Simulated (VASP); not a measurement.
# CuSnF6 (R-3) in VASP: single point with r2SCAN+U

Aim: the single point of CuSnF6 with r2SCAN+U.

Program: VASP 6.6.1. These are calculated values, not measurements. Logs are shortened: lines on timing, memory, paths and dates and some standing lists are left out, and cuts for length are marked.

## (1) The cell of the first run

The structure is trigonal, space group R-3 (No. 148). Conventional cell: a = 5.159 Å, b = 5.159 Å, c = 13.897 Å, α = 90.00°, β = 90.00°, γ = 120.00°. Within 2.6 Å of F (site symmetry 1) lie 1 Sn at 1.98 Å and 1 Cu at 2.35 Å and 1 F at 2.57 Å. Cu (site symmetry -3) has 6 F at 2.35 Å within 3.1 Å. Within 2.6 Å of Sn (site symmetry -3) lie 6 F at 1.98 Å.

## (2) Single point, r2SCAN+U

POSCAR reads:

```
CuSnF6
1.0
    2.5793095700      1.4891616100      4.6323695900
   -2.5793095700      1.4891616100      4.6323695900
    0.0000000000     -2.9783332800      4.6323695900
F Cu Sn
6 1 1
Direct
    0.4210000000      0.8090000000      0.0190000000
    0.0190000000      0.4210000000      0.8090000000
    0.8090000000      0.0190000000      0.4210000000
    0.5790000000      0.1910000000      0.9810000000
    0.9810000000      0.5790000000      0.1910000000
    0.1910000000      0.9810000000      0.5790000000
    0.5000000000      0.5000000000      0.5000000000
    0.0000000000      0.0000000000      0.0000000000
```

INCAR.step1 reads:

```
SYSTEM = CuSnF6
  ALGO = Normal
  EDIFF = 1E-4
  ENCUT = 520
  GGA = PE
  ISMEAR = 1
  LASPH = .True.
  LCHARG = .False.
  LDAU = .True.
  LDAUJ = 0 0 0
  LDAUL = -1 2 -1
  LDAUTYPE = 2
  LDAUU = 0 1.13 0
  LMAXMIX = 4
  LREAL = .False.
  LWAVE = .True.
  NBANDS = 44
  NELM = 150
  PREC = Accurate
  SIGMA = 0.0526
```

INCAR.step2 reads:

```
SYSTEM = CuSnF6
  ALGO = Normal
  EDIFF = 1E-6
  ENCUT = 520
  ISIF = 2
  ISMEAR = 1
  ISTART = 1
  LASPH = .True.
  LCHARG = .False.
  LDAU = .True.
  LDAUJ = 0 0 0
  LDAUL = -1 2 -1
  LDAUPRINT = 1
  LDAUTYPE = 2
  LDAUU = 0 1.13 0
  LMAXMIX = 4
  LMIXTAU = .True.
  LREAL = .False.
  LWAVE = .False.
  METAGGA = R2SCAN
  NBANDS = 44
  NELM = 150
  PREC = Accurate
  SIGMA = 0.0526
```

KPOINTS reads:

```
Automatic mesh
0
Gamma
  4 4 4
  0.5 0.5 0.5
```

Potentials or basis: VASP PAW PBE potentials, release 64 (F, Cu, Sn_d).

The run is started by

```sh
> cat potpaw_PBE.64/F/POTCAR potpaw_PBE.64/Cu/POTCAR potpaw_PBE.64/Sn_d/POTCAR > POTCAR
> cp INCAR.step1 INCAR
> mpirun -np 1 vasp_std > vasp.out
> cp INCAR.step2 INCAR
> mpirun -np 1 vasp_std > vasp.out
```

OUTCAR:

```text
SYSTEM = CuSnF6
   EDIFF = 1E-6
   ENCUT = 520
   ISIF = 2
   ISMEAR = 1
   ISTART = 1
   LASPH = .True.
   LREAL = .False.
   METAGGA = R2SCAN
   NELM = 150
   PREC = Accurate

 ion  position               nearest neighbor table
   1  0.421  0.809  0.019-   8 1.98   7 2.35
   2  0.019  0.421  0.809-   8 1.98   7 2.35
   3  0.809  0.019  0.421-   8 1.98   7 2.35
   4  0.579  0.191  0.981-   8 1.98   7 2.35
   5  0.981  0.579  0.191-   8 1.98   7 2.35
   6  0.191  0.981  0.579-   8 1.98   7 2.35
   7  0.500  0.500  0.500-   2 2.35   5 2.35   3 2.35   6 2.35   1 2.35   4 2.35
   8  0.000  0.000  0.000-   2 1.98   5 1.98   4 1.98   1 1.98   3 1.98   6 1.98

  LATTYP: Found a trigonal (rhomboedric) cell.
 ALAT       =     5.5072032990
 COS(alpha) =     0.5612928454

  Lattice vectors:

 A1 = (   2.5793095700,   1.4891616100,   4.6323695900)
 A2 = (  -2.5793095700,   1.4891616100,   4.6323695900)
 A3 = (   0.0000000000,  -2.9783332800,   4.6323695900)

Analysis of symmetry for initial positions (statically):
=====================================================================
 Subroutine PRICEL returns:
 Original cell was already a primitive cell.

 Routine SETGRP: Setting up the symmetry group for a
 trigonal (rhombohedral) supercell.

 Subroutine GETGRP returns: Found  6 space group operations
 (whereof  6 operations were pure point group operations)
 out of a pool of 12 trial point group operations.

The static configuration has the point symmetry S_6 .

Analysis of symmetry for dynamics (positions and initial velocities):
=====================================================================
 Subroutine PRICEL returns:
 Original cell was already a primitive cell.

 Routine SETGRP: Setting up the symmetry group for a
 trigonal (rhombohedral) supercell.

 Subroutine GETGRP returns: Found  6 space group operations
 (whereof  6 operations were pure point group operations)
 out of a pool of 12 trial point group operations.

The dynamic configuration has the point symmetry S_6 .

 Subroutine INISYM returns: Found  6 space group operations
 (whereof  6 operations are pure point group operations),
 and found     1 'primitive' translations

----------------------------------------------------------------------------------------

                                     Primitive cell

  volume of cell :     106.7581

  direct lattice vectors                    reciprocal lattice vectors
     2.579309570  1.489161610  4.632369590     0.193850326  0.111919546  0.071957494
    -2.579309570  1.489161610  4.632369590    -0.193850326  0.111919546  0.071957494
     0.000000000 -2.978333280  4.632369590     0.000000000 -0.223839092  0.071957251

  length of vectors
     5.507203299  5.507203299  5.507205929     0.235120851  0.235120851  0.235120788

  position of ions in fractional coordinates (direct lattice)
     0.421000000  0.809000000  0.019000000
     0.019000000  0.421000000  0.809000000
     0.809000000  0.019000000  0.421000000
     0.579000000  0.191000000  0.981000000
     0.981000000  0.579000000  0.191000000
     0.191000000  0.981000000  0.579000000
     0.500000000  0.500000000  0.500000000
     0.000000000  0.000000000  0.000000000

  ion indices of the primitive-cell ions
   primitive index   ion index
                 1           1
                 2           2
                 3           3
                 4           4
                 5           5
                 6           6
                 7           7
                 8           8

----------------------------------------------------------------------------------------

 KPOINTS: Automatic mesh

Automatic generation of k-mesh.
 Grid dimensions read from file:
 generate k-points for:    4    4    4

 Generating k-lattice:

  Cartesian coordinates                     Fractional coordinates (reciprocal lattice)
     0.048462581  0.027979887  0.017989374     0.250000000  0.000000000  0.000000000
    -0.048462581  0.027979887  0.017989374     0.000000000  0.250000000  0.000000000
     0.000000000 -0.055959773  0.017989313     0.000000000  0.000000000  0.250000000

  Length of vectors
     0.058780213  0.058780213  0.058780197

  Shift w.r.t. Gamma in fractional coordinates (k-lattice)
     0.500000000  0.500000000  0.500000000

 Subroutine IBZKPT returns following result:
 ===========================================

 Found     12 irreducible k-points:

 Following reciprocal coordinates:
            Coordinates               Weight
  0.125000  0.125000  0.125000      2.000000
  0.375000  0.125000  0.125000      6.000000
 -0.375000  0.125000  0.125000      6.000000
 -0.125000  0.125000  0.125000      6.000000
  0.375000  0.375000  0.125000      6.000000
 -0.375000  0.375000  0.125000      6.000000
  0.375000 -0.125000 -0.375000      6.000000
 -0.125000  0.375000  0.125000      6.000000
  0.125000 -0.125000 -0.375000      6.000000
 -0.375000 -0.375000  0.125000      6.000000
  0.375000  0.375000  0.375000      2.000000
 -0.375000  0.375000  0.375000      6.000000
   k-points           NKPTS =     12   k-points in BZ     NKDIM =     12   number of bands    NBANDS=     44
   number of dos      NEDOS =    301   number of ions     NIONS =      8
   total plane-waves  NPLWV =  74088
   dimension x,y,z NGX =    42 NGY =   42 NGZ =   42
   dimension x,y,z NGXF=    84 NGYF=   84 NGZF=   84
   ions per type =               6   1   1
   NGX,Y,Z   is equivalent  to a cutoff of  12.68, 12.68, 12.68 a.u.
   NGXF,Y,Z  is equivalent  to a cutoff of  25.36, 25.36, 25.36 a.u.
 SYSTEM =  CuSnF6
   PREC   = accura    normal or accurate (medium, high low for compatibility)
   ISTART =      1    job   : 0-new  1-cont  2-samecut
   ICHARG =      0    charge: 1-file 2-atom 10-const
   ISPIN  =      1    spin polarized calculation?
   LNONCOLLINEAR =      F non collinear calculations
   LSORBIT =      F    spin-orbit coupling
   LASPH  =      T    aspherical Exc in radial PAW
   ENCUT  =  520.0 eV  38.22 Ry    6.18 a.u.  10.24 10.24 10.24*2*pi/ulx,y,z
   NELM   =    150;   NELMIN=  2; NELMDL=  0     # of ELM steps
   EDIFF  = 0.1E-05   stopping-criterion for ELM
   LREAL  =      F    real-space projection
   EDIFFG = 0.1E-04   stopping-criterion for IOM
   NSW    =      0    number of steps for IOM
   IBRION =     -1    ionic relax: 0-MD 1-quasi-New 2-CG
   NFREE  =      0    steps in history (QN), initial steepest desc. (CG)
   ISIF   =      2    stress and relaxation
   ISYM   =      2    0-nonsym 1-usesym 2-fastsym
   POTIM  = 0.5000    time-step for ionic-motion
   TEBEG  =    0.0;   TEEND  =   0.0 temperature during run
   PSTRESS=    0.0 pullay stress
   NELECT =      67.0000    total number of electrons
   NUPDOWN=      -1.0000    fix difference up-down
   EMIN   =  10.00;   EMAX   =-10.00  energy-range for DOS
   EFERMI =   0.00;   METHOD = LEGACY
   ISMEAR =     1;   SIGMA  =   0.05  broadening in eV -4-tet -1-fermi 0-gaus
   EFERMI_NEDOS =   21; number of points for ismear=-14 and -15
   IALGO  =     38    algorithm
   IMIX   =      4    mixing-type and parameters
     AMIX     =   0.40;   BMIX     =  1.00
     AMIX_MAG =   1.60;   BMIX_MAG =  1.00
  volume/ion in A,a.u.               =      13.34        90.05
  Fermi-wavevector in a.u.,A,eV,Ry     =   1.401628  2.648693 26.729487  1.964562
  Thomas-Fermi vector in A             =   2.524471
   LORBIT       =      0    0 simple, 1 ext, 2 COOP (PROOUT), +10 PAW based schemes
 LDA+U is selected, type is set to LDAUTYPE =  2
   angular momentum for each species LDAUL =    -1    2   -1
   U (eV)           for each species LDAUU =   0.0  1.1  0.0
   J (eV)           for each species LDAUJ =   0.0  0.0  0.0
   METAGGA = R2SCAN    functional components
   LHFCALC =     F    Hartree Fock is set to
   AEXX    =    0.0000 exact exchange contribution
   IVDW    =     0    specifies the selected vdW correction
   LEPSILON=     F    determine dielectric tensor
   LRPA    =     F    only Hartree local field effects (RPA)
 non-spin polarized calculation
 Methfessel and Paxton  Order N= 1 SIGMA  =   0.05
  energy-cutoff  :      520.00
  volume of cell :      106.76
 maximum number of plane-waves:      2894
 NGX is ok and might be reduce to    42
   NGX = 21   NGY = 21   NGZ = 21

atom =   7  type =  2  l = 2

 onsite density matrix

spin component  1

  0.9129 -0.0701 -0.0000  0.0096 -0.0000
 -0.0701  0.8820 -0.0000  0.0000  0.0096
 -0.0000 -0.0000  0.9688 -0.0000 -0.0000
  0.0096  0.0000 -0.0000  0.8820  0.0701
 -0.0000  0.0096 -0.0000  0.0701  0.9129

spin component  2

  0.9129 -0.0701 -0.0000  0.0096 -0.0000
 -0.0701  0.8820 -0.0000  0.0000  0.0096
 -0.0000 -0.0000  0.9688 -0.0000 -0.0000
  0.0096  0.0000 -0.0000  0.8820  0.0701
 -0.0000  0.0096 -0.0000  0.0701  0.9129

 occupancies and eigenvectors

  o =  0.8251  v = -0.4270 -0.6027 -0.0000 -0.4933  0.4595  0.0000  0.0000  0.0000  0.0000  0.0000      0.0000  0.0000  0.0000  0.0000  0.0000  0.0000  0.0000  0.0000  0.0000  0.0000
  o =  0.8251  v =  0.0000  0.0000  0.0000  0.0000  0.0000 -0.4270 -0.6027 -0.0000 -0.4933  0.4595      0.0000  0.0000  0.0000  0.0000  0.0000  0.0000  0.0000  0.0000  0.0000  0.0000
  o =  0.8251  v =  0.4595  0.4933  0.0000 -0.6027  0.4270  0.0000  0.0000  0.0000  0.0000  0.0000      0.0000  0.0000  0.0000  0.0000  0.0000  0.0000  0.0000  0.0000  0.0000  0.0000
  o =  0.8251  v =  0.0000  0.0000  0.0000  0.0000  0.0000  0.4595  0.4933  0.0000 -0.6027  0.4270      0.0000  0.0000  0.0000  0.0000  0.0000  0.0000  0.0000  0.0000  0.0000  0.0000
  o =  0.9688  v =  0.0000  0.0000  0.0000  0.0000  0.0000 -0.0002  0.0002  1.0000  0.0000  0.0001      0.0000  0.0000  0.0000  0.0000  0.0000  0.0000  0.0000  0.0000  0.0000  0.0000
  o =  0.9688  v = -0.0002  0.0002  1.0000  0.0000  0.0001  0.0000  0.0000  0.0000  0.0000  0.0000      0.0000  0.0000  0.0000  0.0000  0.0000  0.0000  0.0000  0.0000  0.0000  0.0000
  o =  0.9698  v =  0.5973 -0.4220  0.0001  0.4640  0.4998  0.0000  0.0000  0.0000  0.0000  0.0000      0.0000  0.0000  0.0000  0.0000  0.0000  0.0000  0.0000  0.0000  0.0000  0.0000
  o =  0.9698  v =  0.0000  0.0000  0.0000  0.0000  0.0000  0.5973 -0.4220  0.0001  0.4640  0.4998      0.0000  0.0000  0.0000  0.0000  0.0000  0.0000  0.0000  0.0000  0.0000  0.0000
  o =  0.9698  v =  0.0000  0.0000  0.0000  0.0000  0.0000 -0.4998  0.4640 -0.0002  0.4220  0.5973      0.0000  0.0000  0.0000  0.0000  0.0000  0.0000  0.0000  0.0000  0.0000  0.0000
  o =  0.9698  v = -0.4998  0.4640 -0.0002  0.4220  0.5973  0.0000  0.0000  0.0000  0.0000  0.0000      0.0000  0.0000  0.0000  0.0000  0.0000  0.0000  0.0000  0.0000  0.0000  0.0000

 number of electron      66.9999996 magnetization

 Free energy of the ion-electron system (eV)
  ---------------------------------------------------
  ext. energy  EPLUGINS =         0.00000000
  ---------------------------------------------------
  free energy    TOTEN  =       -69.74993224 eV

  energy without entropy =      -69.74105395  energy(sigma->0) =      -69.74697281

 E-fermi :  -0.9832     XC(G=0): -10.2212

 val. band max:       -0.9832995972   @ k =   0.3750   0.3750   0.1250
 cond. band min:      -0.9780792520   @ k =   0.3750  -0.1250  -0.3750
 fundamental gap:      0.0052203452
 Fermi energy:        -0.9831935315

 k-point     1 :       0.1250    0.1250    0.1250
  band No.  band energies     occupation
      1     -23.4821      2.00000
      2     -23.4820      2.00000
      3     -23.4751      2.00000
      4     -22.7682      2.00000
      5     -22.6269      2.00000
      6     -22.6269      2.00000
[... 36 lines left out ...]
     43      13.5261      0.00000
     44      14.9149      0.00000
[... 476 lines left out ...]
      4     -22.8914      2.00000
      5     -22.8044      2.00000
      6     -22.7331      2.00000
[... 36 lines left out ...]
     43      14.1002      0.00000
     44      15.1427      0.00000

------------------------ aborting loop because EDIFF is reached ----------------------------------------

  FORCE on cell =-STRESS in cart. coord.  units (eV):
  Direction    XX          YY          ZZ          XY          YZ          ZX
  --------------------------------------------------------------------------------------
  -------------------------------------------------------------------------------------
  Total       -4.4764266     -4.4764259     -1.2342523      0.0000026      0.0000009     -0.0000000
  in kB      -67.1802034    -67.1801934    -18.5231058      0.0000396      0.0000134     -0.0000000
  external PRESSURE =     -50.9611675 kB  Pullay stress =       0.0000000 kB

 VOLUME and BASIS-vectors are now :
 -----------------------------------------------------------------------------
  energy-cutoff  :      520.00
  volume of cell :      106.76
      direct lattice vectors                 reciprocal lattice vectors
     2.579309570  1.489161610  4.632369590     0.193850326  0.111919546  0.071957494
    -2.579309570  1.489161610  4.632369590    -0.193850326  0.111919546  0.071957494
     0.000000000 -2.978333280  4.632369590     0.000000000 -0.223839092  0.071957251

 POSITION                                       TOTAL-FORCE (eV/Angst)
 -----------------------------------------------------------------------------------
     -1.00077      1.77508      5.78583         0.636977     -1.153081      0.306709
     -1.03688     -1.75424      5.78583         0.680109      1.128178      0.306709
      2.03765     -0.02085      5.78583        -1.317086      0.024902      0.306709
      1.00077     -1.77509      8.11128        -0.636977      1.153081     -0.306709
      1.03688      1.75423      8.11128        -0.680109     -1.128178     -0.306709
     -2.03765      0.02084      8.11128         1.317086     -0.024902     -0.306709
      0.00000     -0.00001      6.94855         0.000000      0.000000     -0.000000
      0.00000      0.00000      0.00000         0.000000      0.000000     -0.000000
 -----------------------------------------------------------------------------------
    total drift:                                0.000000     -0.000000      0.000000

  FREE ENERGIE OF THE ION-ELECTRON SYSTEM (eV)
  ---------------------------------------------------
  free  energy   TOTEN  =       -69.7499322404 eV

  energy  without entropy=      -69.7410539492  energy(sigma->0) =      -69.74697281
```

Run time: 6.6 min. Hardware: 1 thread of Intel Xeon Platinum 8259CL at 2.50GHz (Skylake/Cascade Lake), shared host; peak memory 0.31 GiB.

Results:

| Property | Result |
| --- | --- |
| Free energy | -69.7499 eV |
| Pressure | -5.1 GPa |
| Largest force | 1.353 eV/Å |
| Band gap on the k mesh | zero (an odd number of electrons rules out a gap without spin polarisation) |

Forces on the atoms (eV/Å):
```
F    0.637 -1.153  0.307
F    0.680  1.128  0.307
F   -1.317  0.025  0.307
F   -0.637  1.153 -0.307
F   -0.680 -1.128 -0.307
F    1.317 -0.025 -0.307
Cu   0.000  0.000  0.000
Sn   0.000  0.000  0.000
```

Stress tensor (GPa, compression positive):
```
-6.72  0.00  0.00
 0.00 -6.72  0.00
 0.00  0.00 -1.85
```

Eigenvalues of the final occupation matrices:
```
    site  spin  trace               eigenvalues
site 7 d     1   4.56  0.83 0.83 0.97 0.97 0.97
site 7 d     2   4.56  0.83 0.83 0.97 0.97 0.97
```

Caveat: the k points lie up to 0.37 Å⁻¹ apart, too coarse for converged energies and pressures of a metal; the PAW data sets were made with another functional, which shifts forces and pressure a little; spin-orbit coupling is left out, which moves the levels of the heavy elements; an odd number of electrons without spin polarisation forces a metal; a magnetic or distorted state may lie lower; U without spin polarisation on a metal has little footing.
